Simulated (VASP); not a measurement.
# Ag3Au (Pm-3m) in VASP: single point with PBEsol

Aim: the single point of Ag3Au with PBEsol.

Program: VASP 6.6.1. These are calculated values, not measurements. Logs are shortened: lines on timing, memory, paths and dates and some standing lists are left out, and cuts for length are marked.

## (1) The cell of the first run

Symmetry: Pm-3m, No. 221, cubic system. The conventional cell has a = 4.068 Å, b = 4.068 Å, c = 4.068 Å, α = 90.00°, β = 90.00°, γ = 90.00°. Ag (site symmetry 4/mmm) has 8 Ag at 2.88 Å and 4 Au at 2.88 Å within 3.8 Å. Au (site symmetry m-3m) has 12 Ag at 2.88 Å within 3.8 Å.

## (2) Single point, PBEsol

INCAR

```
SYSTEM = Ag3Au
PREC = Accurate
ENCUT = 500
EDIFF = 1E-6
ISMEAR = 1
SIGMA = 0.1
LREAL = .FALSE.
LASPH = .TRUE.
NELM = 120
ALGO = Normal
ISIF = 2
LWAVE = .FALSE.
LCHARG = .FALSE.
GGA = PS
NBANDS = 30
GGA_COMPAT = .FALSE.
```

KPOINTS

```
Automatic mesh
0
G
  5 5 5
  0 0 0
```

POSCAR

```
Ag3Au
1.0
    4.0682478304      0.0000000000      0.0000000000
    0.0000000000      4.0682478304      0.0000000000
    0.0000000000      0.0000000000      4.0682478304
Ag Au
3 1
Direct
    0.5000000000      0.0000000000      0.5000000000
    0.0000000000      0.5000000000      0.5000000000
    0.5000000000      0.5000000000      0.0000000000
    0.0000000000      0.0000000000      0.0000000000
```

Potentials or basis: VASP PAW PBE potentials, release 64 (Ag, Au).

Run with:

```sh
> cat potpaw_PBE.64/Ag/POTCAR potpaw_PBE.64/Au/POTCAR > POTCAR
> mpirun -np 1 vasp_std > vasp.out
```

OUTCAR:

```text
SYSTEM = Ag3Au
   PREC = Accurate
   ENCUT = 500
   EDIFF = 1E-6
   ISMEAR = 1
   LREAL = .FALSE.
   LASPH = .TRUE.
   NELM = 120
   ISIF = 2
   GGA = PS

 ion  position               nearest neighbor table
   1  0.500  0.000  0.500-   2 2.88   3 2.88   4 2.88   3 2.88   4 2.88   2 2.88   3 2.88   3 2.88
                             2 2.88   4 2.88   4 2.88   2 2.88
   2  0.000  0.500  0.500-   1 2.88   3 2.88   4 2.88   3 2.88   4 2.88   1 2.88   4 2.88   4 2.88
                             1 2.88   3 2.88   3 2.88   1 2.88
   3  0.500  0.500  0.000-   1 2.88   2 2.88   4 2.88   1 2.88   2 2.88   1 2.88   4 2.88   1 2.88
                             2 2.88   4 2.88   2 2.88   4 2.88
   4  0.000  0.000  0.000-   1 2.88   2 2.88   3 2.88   1 2.88   2 2.88   2 2.88   3 2.88   2 2.88
                             1 2.88   3 2.88   1 2.88   3 2.88

  LATTYP: Found a simple cubic cell.
 ALAT       =     4.0682478304

  Lattice vectors:

 A1 = (   4.0682478304,   0.0000000000,   0.0000000000)
 A2 = (   0.0000000000,   4.0682478304,   0.0000000000)
 A3 = (   0.0000000000,   0.0000000000,   4.0682478304)

Analysis of symmetry for initial positions (statically):
=====================================================================
 Subroutine PRICEL returns:
 Original cell was already a primitive cell.

 Routine SETGRP: Setting up the symmetry group for a
 simple cubic supercell.

 Subroutine GETGRP returns: Found 48 space group operations
 (whereof 48 operations were pure point group operations)
 out of a pool of 48 trial point group operations.

The static configuration has the point symmetry O_h .

Analysis of symmetry for dynamics (positions and initial velocities):
=====================================================================
 Subroutine PRICEL returns:
 Original cell was already a primitive cell.

 Routine SETGRP: Setting up the symmetry group for a
 simple cubic supercell.

 Subroutine GETGRP returns: Found 48 space group operations
 (whereof 48 operations were pure point group operations)
 out of a pool of 48 trial point group operations.

The dynamic configuration has the point symmetry O_h .

 Subroutine INISYM returns: Found 48 space group operations
 (whereof 48 operations are pure point group operations),
 and found     1 'primitive' translations

----------------------------------------------------------------------------------------

                                     Primitive cell

  volume of cell :      67.3321

  direct lattice vectors                    reciprocal lattice vectors
     4.068247830  0.000000000  0.000000000     0.245806067  0.000000000  0.000000000
     0.000000000  4.068247830  0.000000000     0.000000000  0.245806067  0.000000000
     0.000000000  0.000000000  4.068247830     0.000000000  0.000000000  0.245806067

  length of vectors
     4.068247830  4.068247830  4.068247830     0.245806067  0.245806067  0.245806067

  position of ions in fractional coordinates (direct lattice)
     0.500000000  0.000000000  0.500000000
     0.000000000  0.500000000  0.500000000
     0.500000000  0.500000000  0.000000000
     0.000000000  0.000000000  0.000000000

  ion indices of the primitive-cell ions
   primitive index   ion index
                 1           1
                 2           2
                 3           3
                 4           4

----------------------------------------------------------------------------------------

 KPOINTS: Automatic mesh

Automatic generation of k-mesh.
 Grid dimensions read from file:
 generate k-points for:    5    5    5

 Generating k-lattice:

  Cartesian coordinates                     Fractional coordinates (reciprocal lattice)
     0.049161213  0.000000000  0.000000000     0.200000000  0.000000000  0.000000000
     0.000000000  0.049161213  0.000000000     0.000000000  0.200000000  0.000000000
     0.000000000  0.000000000  0.049161213     0.000000000  0.000000000  0.200000000

  Length of vectors
     0.049161213  0.049161213  0.049161213

  Shift w.r.t. Gamma in fractional coordinates (k-lattice)
     0.000000000  0.000000000  0.000000000

 Subroutine IBZKPT returns following result:
 ===========================================

 Found     10 irreducible k-points:

 Following reciprocal coordinates:
            Coordinates               Weight
  0.000000  0.000000  0.000000      1.000000
  0.200000  0.000000  0.000000      6.000000
  0.400000  0.000000  0.000000      6.000000
  0.200000  0.200000  0.000000     12.000000
  0.400000  0.200000  0.000000     24.000000
  0.400000  0.400000  0.000000     12.000000
  0.200000  0.200000  0.200000      8.000000
  0.400000  0.200000  0.200000     24.000000
  0.400000  0.400000  0.200000     24.000000
  0.400000  0.400000  0.400000      8.000000
   k-points           NKPTS =     10   k-points in BZ     NKDIM =     10   number of bands    NBANDS=     30
   number of dos      NEDOS =    301   number of ions     NIONS =      4
   total plane-waves  NPLWV =  27000
   dimension x,y,z NGX =    30 NGY =   30 NGZ =   30
   dimension x,y,z NGXF=    60 NGYF=   60 NGZF=   60
   ions per type =               3   1
   NGX,Y,Z   is equivalent  to a cutoff of  12.26, 12.26, 12.26 a.u.
   NGXF,Y,Z  is equivalent  to a cutoff of  24.52, 24.52, 24.52 a.u.
 SYSTEM =  Ag3Au
   PREC   = accura    normal or accurate (medium, high low for compatibility)
   ISTART =      0    job   : 0-new  1-cont  2-samecut
   ICHARG =      2    charge: 1-file 2-atom 10-const
   ISPIN  =      1    spin polarized calculation?
   LNONCOLLINEAR =      F non collinear calculations
   LSORBIT =      F    spin-orbit coupling
   LASPH  =      T    aspherical Exc in radial PAW
   ENCUT  =  500.0 eV  36.75 Ry    6.06 a.u.   7.42  7.42  7.42*2*pi/ulx,y,z
   NELM   =    120;   NELMIN=  2; NELMDL= -5     # of ELM steps
   EDIFF  = 0.1E-05   stopping-criterion for ELM
   LREAL  =      F    real-space projection
   EDIFFG = 0.1E-04   stopping-criterion for IOM
   NSW    =      0    number of steps for IOM
   IBRION =     -1    ionic relax: 0-MD 1-quasi-New 2-CG
   NFREE  =      0    steps in history (QN), initial steepest desc. (CG)
   ISIF   =      2    stress and relaxation
   ISYM   =      2    0-nonsym 1-usesym 2-fastsym
   POTIM  = 0.5000    time-step for ionic-motion
   TEBEG  =    0.0;   TEEND  =   0.0 temperature during run
   PSTRESS=    0.0 pullay stress
   NELECT =      44.0000    total number of electrons
   NUPDOWN=      -1.0000    fix difference up-down
   EMIN   =  10.00;   EMAX   =-10.00  energy-range for DOS
   EFERMI =   0.00;   METHOD = LEGACY
   ISMEAR =     1;   SIGMA  =   0.10  broadening in eV -4-tet -1-fermi 0-gaus
   EFERMI_NEDOS =   21; number of points for ismear=-14 and -15
   IALGO  =     38    algorithm
   IMIX   =      4    mixing-type and parameters
     AMIX     =   0.40;   BMIX     =  1.00
     AMIX_MAG =   1.60;   BMIX_MAG =  1.00
  volume/ion in A,a.u.               =      16.83       113.59
  Fermi-wavevector in a.u.,A,eV,Ry     =   1.420643  2.684626 27.459643  2.018227
  Thomas-Fermi vector in A             =   2.541537
   LORBIT       =      0    0 simple, 1 ext, 2 COOP (PROOUT), +10 PAW based schemes
   GGA     = PS    functional components
   LHFCALC =     F    Hartree Fock is set to
   AEXX    =    0.0000 exact exchange contribution
   IVDW    =     0    specifies the selected vdW correction
   LEPSILON=     F    determine dielectric tensor
   LRPA    =     F    only Hartree local field effects (RPA)
 non-spin polarized calculation
 Methfessel and Paxton  Order N= 1 SIGMA  =   0.10
  energy-cutoff  :      500.00
  volume of cell :       67.33
 maximum number of plane-waves:      1743
 NGX is ok and might be reduce to    30
   NGX = 15   NGY = 15   NGZ = 15

 number of electron      43.9999982 magnetization

 Free energy of the ion-electron system (eV)
  ---------------------------------------------------
  ext. energy  EPLUGINS =         0.00000000
  ---------------------------------------------------
  free energy    TOTEN  =       -13.91319782 eV

  energy without entropy =      -13.91143963  energy(sigma->0) =      -13.91261176

 E-fermi :   8.4356     XC(G=0): -12.6039

 val. band max:        8.4139652161   @ k =   0.4000   0.4000   0.2000
 cond. band min:       8.6885200442   @ k =   0.4000   0.4000   0.4000
 fundamental gap:      0.2745548281
 Fermi energy:         8.4356016738

 k-point     1 :       0.0000    0.0000    0.0000
  band No.  band energies     occupation
      1       0.1439      2.00000
      2       2.0288      2.00000
      3       2.0288      2.00000
      4       2.0695      2.00000
      5       2.2256      2.00000
      6       2.2256      2.00000
[... 22 lines left out ...]
     29      19.1222      0.00000
     30      19.1222      0.00000

 k-point     2 :       0.2000    0.0000    0.0000
  band No.  band energies     occupation
      1       0.5669      2.00000
      2       2.2093      2.00000
      3       2.2614      2.00000
      4       2.2997      2.00000
      5       2.3670      2.00000
      6       2.4442      2.00000
[... 22 lines left out ...]
     29      18.1794      0.00000
     30      18.2779      0.00000

 k-point     3 :       0.4000    0.0000    0.0000
  band No.  band energies     occupation
      1       1.6153      2.00000
      2       2.5078      2.00000
      3       2.7501      2.00000
      4       2.7518      2.00000
      5       2.8046      2.00000
      6       3.0909      2.00000
[... 22 lines left out ...]
     29      16.9776      0.00000
     30      17.7576      0.00000

 k-point     4 :       0.2000    0.2000    0.0000
  band No.  band energies     occupation
      1       0.9580      2.00000
      2       2.3887      2.00000
      3       2.4566      2.00000
      4       2.4627      2.00000
      5       2.5617      2.00000
      6       2.5760      2.00000
[... 154 lines left out ...]
     29      19.4480      0.00000
     30      19.4930      0.00000

 k-point     9 :       0.4000    0.4000    0.2000
  band No.  band energies     occupation
      1       2.1591      2.00000
      2       2.5873      2.00000
      3       2.6565      2.00000
      4       2.7031      2.00000
      5       3.5241      2.00000
      6       3.6289      2.00000
[... 22 lines left out ...]
     29      20.3184      0.00000
     30      21.8667      0.00000

 k-point    10 :       0.4000    0.4000    0.4000
  band No.  band energies     occupation
      1       1.8789      2.00000
      2       2.2111      2.00000
      3       2.2733      2.00000
      4       2.2733      2.00000
      5       3.7440      2.00000
      6       3.7566      2.00000
[... 22 lines left out ...]
     29      23.4084      0.00000
     30      23.4116      0.00000

------------------------ aborting loop because EDIFF is reached ----------------------------------------

  FORCE on cell =-STRESS in cart. coord.  units (eV):
  Direction    XX          YY          ZZ          XY          YZ          ZX
  --------------------------------------------------------------------------------------
  -------------------------------------------------------------------------------------
  Total       -0.0609860     -0.0609860     -0.0609860      0.0000000      0.0000000      0.0000000
  in kB       -1.4511714     -1.4511714     -1.4511714      0.0000000      0.0000000      0.0000000
  external PRESSURE =      -1.4511714 kB  Pullay stress =       0.0000000 kB

 VOLUME and BASIS-vectors are now :
 -----------------------------------------------------------------------------
  energy-cutoff  :      500.00
  volume of cell :       67.33
      direct lattice vectors                 reciprocal lattice vectors
     4.068247830  0.000000000  0.000000000     0.245806067  0.000000000  0.000000000
     0.000000000  4.068247830  0.000000000     0.000000000  0.245806067  0.000000000
     0.000000000  0.000000000  4.068247830     0.000000000  0.000000000  0.245806067

 POSITION                                       TOTAL-FORCE (eV/Angst)
 -----------------------------------------------------------------------------------
      2.03412      0.00000      2.03412         0.000000      0.000000      0.000000
      0.00000      2.03412      2.03412         0.000000      0.000000      0.000000
      2.03412      2.03412      0.00000         0.000000      0.000000      0.000000
      0.00000      0.00000      0.00000         0.000000      0.000000      0.000000
 -----------------------------------------------------------------------------------
    total drift:                                0.000000      0.000000     -0.000000

  FREE ENERGIE OF THE ION-ELECTRON SYSTEM (eV)
  ---------------------------------------------------
  free  energy   TOTEN  =       -13.9131978219 eV

  energy  without entropy=      -13.9114396288  energy(sigma->0) =      -13.91261176
```

Run time: 33 s. Hardware: 1 thread of Intel Xeon (Emerald Rapids), shared host; peak memory 0.17 GiB.

What came out:

| Property | Result |
| --- | --- |
| Free energy | -13.9132 eV |
| Pressure | -0.1 GPa |
| Band gap on the k mesh | zero (bands 22 and 23 overlap by 1.75 eV) |

Levels at points of the mesh, in eV from the Fermi level:
```tsv
k point	band 20	band 21	band 22	band 23	band 24	band 25
(0.00, 0.00, 0.00)	-1.92	-1.92	1.62	1.62	1.62	5.75
```

Caveat: the PAW data sets were made with another functional, which shifts forces and pressure a little; spin-orbit coupling is left out, which moves the levels of the heavy elements.

The gap in the log of VASP goes by the Fermi energy; the results here count the filled bands.